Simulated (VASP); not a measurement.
# Ti17NbO36 (a cell with a defect) in VASP: single point with PBEsol

Aim: the single point of Ti17NbO36 (a cell with a defect) with PBEsol.

Program: VASP 6.6.1. These are calculated values, not measurements. Logs are shortened: lines on timing, memory, paths and dates and some standing lists are left out, and cuts for length are marked.

### 1 The cell of the first run

The cell holds a defect, 54 atoms: a = 9.331 Å, b = 9.331 Å, c = 9.331 Å, α = 105.07°, β = 105.07°, γ = 118.70°.

### 2 Single point, PBEsol

The input, INCAR:

```
ALGO = Normal
EDIFF = 1E-6
ENCUT = 520
GGA = PS
ISIF = 2
ISMEAR = 0
LASPH = T
LCHARG = F
LREAL = Auto
LUSENCCL = F
LWAVE = F
NBANDS = 250
NELECT = 432.0
NELM = 60
PREC = Accurate
SIGMA = 0.01
```

The input, KPOINTS:

```
k-points
0
Gamma
  2 2 2
```

The input, POSCAR:

```
Ti17NbO36
1.0
   -5.6763000000      5.6763000000      4.7573000000
    5.6763000000     -5.6763000000      4.7573000000
    5.6763000000      5.6763000000     -4.7573000000
Nb Ti O
1 17 36
Direct
    0.0000000000      0.0000000000      0.0000000000
    0.6679979884      0.6679979884      0.3359959767
    0.3320020116      0.3320020116      0.6640040233
    0.3320020116      0.6679979884      0.0000000000
    0.0009126869      0.3363003884      0.3353877015
    0.6636996116     -0.0009126869      0.6646122985
    0.6679979884      0.3320020116      0.0000000000
    0.3344750146     -0.0009126869      0.3353877015
    0.0009126869      0.6655249854      0.6646122985
    0.4260710242      0.2562425178      0.1698285063
    0.0833512064      0.9166487936      0.5000000000
    0.7437574822      0.5739289758      0.8301714937
    0.7437574822      0.9135859885      0.1698285063
    0.4166487936      0.5833512064      0.5000000000
    0.0864140115      0.2562425178      0.8301714937
    0.0833512064      0.5833512064      0.1667024128
    0.7500000000      0.2500000000      0.5000000000
    0.4166487936      0.9166487936      0.8332975872
    0.2112158056      0.2112158056      0.0000000000
    0.8743953809      0.8743602812      0.3337672541
    0.5405930271      0.5406281268      0.6662327459
    0.5405930271      0.8743602812     -0.0000350996
    0.2078689669      0.5413051039      0.3334361369
    0.8748842905      0.2085551239      0.6663291665
    0.8743953809      0.5406281268      0.0000350996
    0.5422259574      0.2085551239      0.3336708335
    0.2078689669      0.8744328300      0.6665638631
    0.6275863140      0.4595200042      0.1680663098
    0.2909230252      0.1244793221      0.4987182736
    0.9562084105      0.7886068310      0.8323984205
    0.9562084105      0.1238099900      0.1676015795
    0.6257610485      0.7922047517      0.5012817264
    0.2914536944      0.4595200042      0.8319336902
    0.2909230252      0.7922047517      0.1664437032
    0.9581530199      0.4581530199      0.5000000000
    0.6257610485      0.1244793221      0.8335562968
    0.2113931690      0.0437915895      0.1676015795
    0.8755206779      0.7090769748      0.5012817264
    0.5404799958      0.3724136860      0.8319336902
    0.5404799958      0.7085463056      0.1680663098
    0.2077952483      0.3742389515      0.4987182736
    0.8761900100      0.0437915895      0.8323984205
    0.8755206779      0.3742389515      0.1664437032
    0.5418469801      0.0418469801      0.5000000000
    0.2077952483      0.7090769748      0.8335562968
    0.7887841944      0.7887841944      0.0000000000
    0.4593718732      0.4594069729      0.3337672541
    0.1256397188      0.1256046191      0.6662327459
    0.1256397188      0.4594069729      0.0000350996
    0.7914448761      0.1251157095      0.3336708335
    0.4586948961      0.7921310331      0.6665638631
    0.4593718732      0.1256046191     -0.0000350996
    0.1255671700      0.7921310331      0.3334361369
    0.7914448761      0.4577740426      0.6663291665
```

Potentials or basis: VASP PAW PBE potentials, release 64 (Nb_sv, Ti_sv, O).

Launch:

```console
> cat potpaw_PBE.64/Nb_sv/POTCAR potpaw_PBE.64/Ti_sv/POTCAR potpaw_PBE.64/O/POTCAR > POTCAR
> mpirun -np 1 vasp_std > vasp.out
```

OUTCAR:

```text
EDIFF = 1E-6
   ENCUT = 520
   GGA = PS
   ISIF = 2
   ISMEAR = 0
   LASPH = T
   LREAL = Auto
   NELECT = 432.0
   NELM = 60
   PREC = Accurate

 ion  position               nearest neighbor table
   1  0.000  0.000  0.000-  30 1.95  37 1.95  31 1.95  42 1.95  19 2.01  46 2.01
   2  0.668  0.668  0.336-  38 1.92  32 1.92  40 1.95  28 1.95  20 1.97  47 1.97
   3  0.332  0.332  0.664-  29 1.92  41 1.92  33 1.95  39 1.95  48 1.97  21 1.97
   4  0.332  0.668  0.000-  34 1.92  45 1.92  40 1.95  33 1.95  22 1.97  49 1.97
   5  0.001  0.336  0.335-  35 1.91  43 1.93  41 1.93  31 1.95  23 1.97  50 1.99
   6  0.664  0.999  0.665-  44 1.91  36 1.93  32 1.93  42 1.95  51 1.97  24 1.99
[... 10 lines left out ...]
  17  0.750  0.250  0.500-  26 1.93  54 1.93  50 1.93  24 1.93  35 1.98  44 1.98
  18  0.417  0.917  0.833-  52 1.93  22 1.93  51 1.93  27 1.93  45 1.98  36 1.98
  19  0.211  0.211  0.000-  15 1.98  10 1.98   1 2.01
  20  0.874  0.874  0.334-  13 1.93  11 1.93   2 1.97
  21  0.541  0.541  0.666-  12 1.93  14 1.93   3 1.97
  22  0.541  0.874  1.000-  13 1.93  18 1.93   4 1.97
  23  0.208  0.541  0.333-  16 1.93  14 1.93   5 1.97
  24  0.875  0.209  0.666-  15 1.91  17 1.93   6 1.99
[... 28 lines left out ...]
  53  0.126  0.792  0.333-  11 1.93  16 1.93   8 1.97
  54  0.791  0.458  0.666-  12 1.91  17 1.93   9 1.99

  LATTYP: Found a body centered tetragonal cell.
 ALAT       =    11.3526000000
 C/A-ratio  =     0.8380987615

  Lattice vectors:

 A1 = (  -5.6763000000,   5.6763000000,   4.7573000000)
 A2 = (   5.6763000000,  -5.6763000000,   4.7573000000)
 A3 = (   5.6763000000,   5.6763000000,  -4.7573000000)

Analysis of symmetry for initial positions (statically):
=====================================================================
 Subroutine PRICEL returns:
 Original cell was already a primitive cell.

 Routine SETGRP: Setting up the symmetry group for a
 body centered tetragonal supercell.

 Subroutine GETGRP returns: Found  8 space group operations
 (whereof  8 operations were pure point group operations)
 out of a pool of 16 trial point group operations.

The static configuration has the point symmetry D_2d.

Analysis of symmetry for dynamics (positions and initial velocities):
=====================================================================
 Subroutine PRICEL returns:
 Original cell was already a primitive cell.

 Routine SETGRP: Setting up the symmetry group for a
 body centered tetragonal supercell.

 Subroutine GETGRP returns: Found  8 space group operations
 (whereof  8 operations were pure point group operations)
 out of a pool of 16 trial point group operations.

The dynamic configuration has the point symmetry D_2d.

 Subroutine INISYM returns: Found  8 space group operations
 (whereof  8 operations are pure point group operations),
 and found     1 'primitive' translations

----------------------------------------------------------------------------------------

                                     Primitive cell

  volume of cell :     613.1281

  direct lattice vectors                    reciprocal lattice vectors
    -5.676300000  5.676300000  4.757300000     0.000000000  0.088085549  0.105101633
     5.676300000 -5.676300000  4.757300000     0.088085549  0.000000000  0.105101633
     5.676300000  5.676300000 -4.757300000     0.088085549  0.088085549  0.000000000

  length of vectors
     9.331273582  9.331273582  9.331273582     0.137132845  0.137132845  0.124571778

  position of ions in fractional coordinates (direct lattice)
     0.000000000  0.000000000  0.000000000
     0.667997988  0.667997988  0.335995977
     0.332002012  0.332002012  0.664004023
     0.332002012  0.667997988  0.000000000
     0.000912687  0.336300388  0.335387701
     0.663699612  0.999087313  0.664612299
[... 46 lines left out ...]
     0.125567170  0.792131033  0.333436137
     0.791444876  0.457774043  0.666329166

  ion indices of the primitive-cell ions
   primitive index   ion index
                 1           1
                 2           2
                 3           3
                 4           4
                 5           5
                 6           6
[... 46 lines left out ...]
                53          53
                54          54

----------------------------------------------------------------------------------------

 KPOINTS: k-points

Automatic generation of k-mesh.
 Grid dimensions read from file:
 generate k-points for:    2    2    2

 Generating k-lattice:

  Cartesian coordinates                     Fractional coordinates (reciprocal lattice)
     0.000000000  0.044042774  0.052550817     0.500000000  0.000000000  0.000000000
     0.044042774  0.000000000  0.052550817     0.000000000  0.500000000  0.000000000
     0.044042774  0.044042774  0.000000000     0.000000000  0.000000000  0.500000000

  Length of vectors
     0.068566423  0.068566423  0.062285889

  Shift w.r.t. Gamma in fractional coordinates (k-lattice)
     0.000000000  0.000000000  0.000000000

 Subroutine IBZKPT returns following result:
 ===========================================

 Found      4 irreducible k-points:

 Following reciprocal coordinates:
            Coordinates               Weight
  0.000000  0.000000  0.000000      1.000000
  0.500000  0.000000  0.000000      4.000000
  0.500000  0.500000  0.000000      2.000000
  0.500000  0.500000  0.500000      1.000000
   k-points           NKPTS =      4   k-points in BZ     NKDIM =      4   number of bands    NBANDS=    250
   number of dos      NEDOS =    301   number of ions     NIONS =     54
   total plane-waves  NPLWV = 343000
   dimension x,y,z NGX =    70 NGY =   70 NGZ =   70
   dimension x,y,z NGXF=   140 NGYF=  140 NGZF=  140
   ions per type =               1  17  36
   NGX,Y,Z   is equivalent  to a cutoff of  12.47, 12.47, 12.47 a.u.
   NGXF,Y,Z  is equivalent  to a cutoff of  24.94, 24.94, 24.94 a.u.
 SYSTEM =  unknown system
   PREC   = accura    normal or accurate (medium, high low for compatibility)
   ISTART =      0    job   : 0-new  1-cont  2-samecut
   ICHARG =      2    charge: 1-file 2-atom 10-const
   ISPIN  =      1    spin polarized calculation?
   LNONCOLLINEAR =      F non collinear calculations
   LSORBIT =      F    spin-orbit coupling
   LASPH  =      T    aspherical Exc in radial PAW
   ENCUT  =  520.0 eV  38.22 Ry    6.18 a.u.  17.35 17.35 17.35*2*pi/ulx,y,z
   NELM   =     60;   NELMIN=  2; NELMDL= -5     # of ELM steps
   EDIFF  = 0.1E-05   stopping-criterion for ELM
   LREAL  =      T    real-space projection
   EDIFFG = 0.1E-04   stopping-criterion for IOM
   NSW    =      0    number of steps for IOM
   IBRION =     -1    ionic relax: 0-MD 1-quasi-New 2-CG
   NFREE  =      0    steps in history (QN), initial steepest desc. (CG)
   ISIF   =      2    stress and relaxation
   ISYM   =      2    0-nonsym 1-usesym 2-fastsym
   POTIM  = 0.5000    time-step for ionic-motion
   TEBEG  =    0.0;   TEEND  =   0.0 temperature during run
   PSTRESS=    0.0 pullay stress
   NELECT =     432.0000    total number of electrons
   NUPDOWN=      -1.0000    fix difference up-down
   EMIN   =  10.00;   EMAX   =-10.00  energy-range for DOS
   EFERMI =   0.00;   METHOD = LEGACY
   ISMEAR =     0;   SIGMA  =   0.01  broadening in eV -4-tet -1-fermi 0-gaus
   EFERMI_NEDOS =   21; number of points for ismear=-14 and -15
   IALGO  =     38    algorithm
   IMIX   =      4    mixing-type and parameters
     AMIX     =   0.40;   BMIX     =  1.00
     AMIX_MAG =   1.60;   BMIX_MAG =  1.00
  volume/ion in A,a.u.               =      11.35        76.62
  Fermi-wavevector in a.u.,A,eV,Ry     =   1.456752  2.752862 28.873289  2.122127
  Thomas-Fermi vector in A             =   2.573634
   LORBIT       =      0    0 simple, 1 ext, 2 COOP (PROOUT), +10 PAW based schemes
   GGA     = PS    functional components
   LHFCALC =     F    Hartree Fock is set to
   AEXX    =    0.0000 exact exchange contribution
   IVDW    =     0    specifies the selected vdW correction
   LEPSILON=     F    determine dielectric tensor
   LRPA    =     F    only Hartree local field effects (RPA)
 non-spin polarized calculation
 Gauss-broadening in eV      SIGMA  =   0.01
  energy-cutoff  :      520.00
  volume of cell :      613.13
 maximum number of plane-waves:     16554
 NGX is ok and might be reduce to    70
   NGX = 35   NGY = 35   NGZ = 35

 number of electron     432.0000037 magnetization

 Free energy of the ion-electron system (eV)
  ---------------------------------------------------
  ext. energy  EPLUGINS =         0.00000000
  ---------------------------------------------------
  free energy    TOTEN  =      -513.25387468 eV

  energy without entropy =     -513.25387468  energy(sigma->0) =     -513.25387468

 E-fermi :   3.5429     XC(G=0): -11.0277

 val. band max:        3.3445144719   @ k =   0.5000   0.5000   0.0000
 cond. band min:       5.4416055574   @ k =   0.0000   0.0000   0.0000
 fundamental gap:      2.0970910855
 Fermi energy:         3.5428819334

 k-point     1 :       0.0000    0.0000    0.0000
  band No.  band energies     occupation
      1     -52.7365      2.00000
      2     -52.7224      2.00000
      3     -52.7224      2.00000
      4     -52.7208      2.00000
      5     -52.7181      2.00000
      6     -52.7114      2.00000
[... 220 lines left out ...]
    227       6.6970      0.00000
    228       6.7117      0.00000

 k-point     2 :       0.5000    0.0000    0.0000
  band No.  band energies     occupation
      1     -52.7317      2.00000
      2     -52.7250      2.00000
      3     -52.7236      2.00000
      4     -52.7226      2.00000
      5     -52.7178      2.00000
      6     -52.7143      2.00000
[... 220 lines left out ...]
    227       6.6138      0.00000
    228       6.6343      0.00000

 k-point     3 :       0.5000    0.5000    0.0000
  band No.  band energies     occupation
      1     -52.7349      2.00000
      2     -52.7270      2.00000
      3     -52.7218      2.00000
      4     -52.7217      2.00000
      5     -52.7145      2.00000
      6     -52.7123      2.00000
[... 220 lines left out ...]
    227       6.5604      0.00000
    228       6.5607      0.00000

 k-point     4 :       0.5000    0.5000    0.5000
  band No.  band energies     occupation
      1     -52.7338      2.00000
      2     -52.7252      2.00000
      3     -52.7252      2.00000
      4     -52.7242      2.00000
      5     -52.7130      2.00000
      6     -52.7103      2.00000
[... 220 lines left out ...]
    227       6.6029      0.00000
    228       6.6029      0.00000
 [bands above 228 left out]

------------------------ aborting loop because EDIFF is reached ----------------------------------------

  FORCE on cell =-STRESS in cart. coord.  units (eV):
  Direction    XX          YY          ZZ          XY          YZ          ZX
  --------------------------------------------------------------------------------------
  -------------------------------------------------------------------------------------
  Total       -8.4932544     -8.4932544     -3.3106382      0.0000000      0.0000000      0.0000000
  in kB      -22.1938937    -22.1938937     -8.6510953      0.0000000      0.0000000      0.0000000
  external PRESSURE =     -17.6796276 kB  Pullay stress =       0.0000000 kB

 VOLUME and BASIS-vectors are now :
 -----------------------------------------------------------------------------
  energy-cutoff  :      520.00
  volume of cell :      613.13
      direct lattice vectors                 reciprocal lattice vectors
    -5.676300000  5.676300000  4.757300000     0.000000000  0.088085549  0.105101633
     5.676300000 -5.676300000  4.757300000     0.088085549  0.000000000  0.105101633
     5.676300000  5.676300000 -4.757300000     0.088085549  0.088085549  0.000000000

 POSITION                                       TOTAL-FORCE (eV/Angst)
 -----------------------------------------------------------------------------------
      0.00000      0.00000      0.00000        -0.000000     -0.000000      0.000000
      1.90721      1.90721      4.75730         0.004718      0.004718      0.000000
      3.76909      3.76909     -0.00000        -0.004718     -0.004718      0.000000
      1.90721     -1.90721      4.75730         0.004718     -0.004718      0.000000
      3.80752      0.00000      0.00868        -0.021583      0.000000     -0.001694
      5.67630      1.86878      4.74862        -0.000000      0.021583      0.001694
[... 46 lines left out ...]
      5.67630     -1.89093      2.77951        -0.000000      0.005463     -0.024185
      1.88827      5.67630      2.77298        -0.007603     -0.000000     -0.010804
 -----------------------------------------------------------------------------------
    total drift:                                0.000003     -0.000003     -0.000000

  FREE ENERGIE OF THE ION-ELECTRON SYSTEM (eV)
  ---------------------------------------------------
  free  energy   TOTEN  =      -513.2538746800 eV

  energy  without entropy=     -513.2538746800  energy(sigma->0) =     -513.25387468
```

Run time: 3.3 min. Hardware: 1 × NVIDIA H100 80GB with 1 thread of Intel Xeon Platinum 8481C at 2.70GHz (Sapphire Rapids), shared host; peak memory 1.8 GiB.

Results:

```
Free energy   : -513.2539 eV
Largest force : 0.061 eV/Å
```

Forces on the atoms (eV/Å):
```
Nb   0.000  0.000  0.000
Ti   0.005  0.005  0.000
Ti  -0.005 -0.005  0.000
Ti   0.005 -0.005  0.000
Ti  -0.022  0.000 -0.002
Ti   0.000  0.022  0.002
Ti  -0.005  0.005  0.000
Ti   0.000 -0.022  0.002
Ti   0.022  0.000 -0.002
Ti   0.000 -0.010 -0.012
Ti   0.008 -0.008  0.000
Ti   0.010  0.000  0.012
Ti  -0.010  0.000  0.012
Ti  -0.008  0.008  0.000
Ti   0.000  0.010 -0.012
Ti  -0.008 -0.008  0.000
Ti   0.000  0.000  0.000
Ti   0.008  0.008  0.000
O    0.000  0.000 -0.007
O   -0.005 -0.004  0.029
O    0.005  0.004  0.029
O   -0.005  0.004  0.029
O    0.005  0.000  0.024
O    0.000 -0.008  0.011
O    0.005 -0.004  0.029
O    0.000  0.008  0.011
O   -0.005  0.000  0.024
O    0.000 -0.002  0.032
O    0.000  0.002  0.022
O    0.050  0.000  0.035
O   -0.050  0.000  0.035
O    0.000 -0.002  0.022
O    0.000  0.002  0.032
O    0.000  0.002  0.022
O    0.000  0.000  0.021
O    0.000 -0.002  0.022
O    0.000 -0.050 -0.035
O   -0.002  0.000 -0.022
O    0.002  0.000 -0.032
O   -0.002  0.000 -0.032
O    0.002  0.000 -0.022
O    0.000  0.050 -0.035
O    0.002  0.000 -0.022
O    0.000  0.000 -0.021
O   -0.002  0.000 -0.022
O    0.000  0.000  0.007
O   -0.004 -0.005 -0.029
O    0.004  0.005 -0.029
O   -0.004  0.005 -0.029
O    0.008  0.000 -0.011
O    0.000 -0.005 -0.024
O    0.004 -0.005 -0.029
O    0.000  0.005 -0.024
O   -0.008  0.000 -0.011
```

Caveat: the k points lie up to 0.43 Å⁻¹ apart; the cell carries a net charge on a neutralising background, which shifts energy and pressure; the cell is charged against a uniform background, so pressure and absolute levels hang on convention; the PAW data sets were made with another functional, which shifts forces and pressure a little.
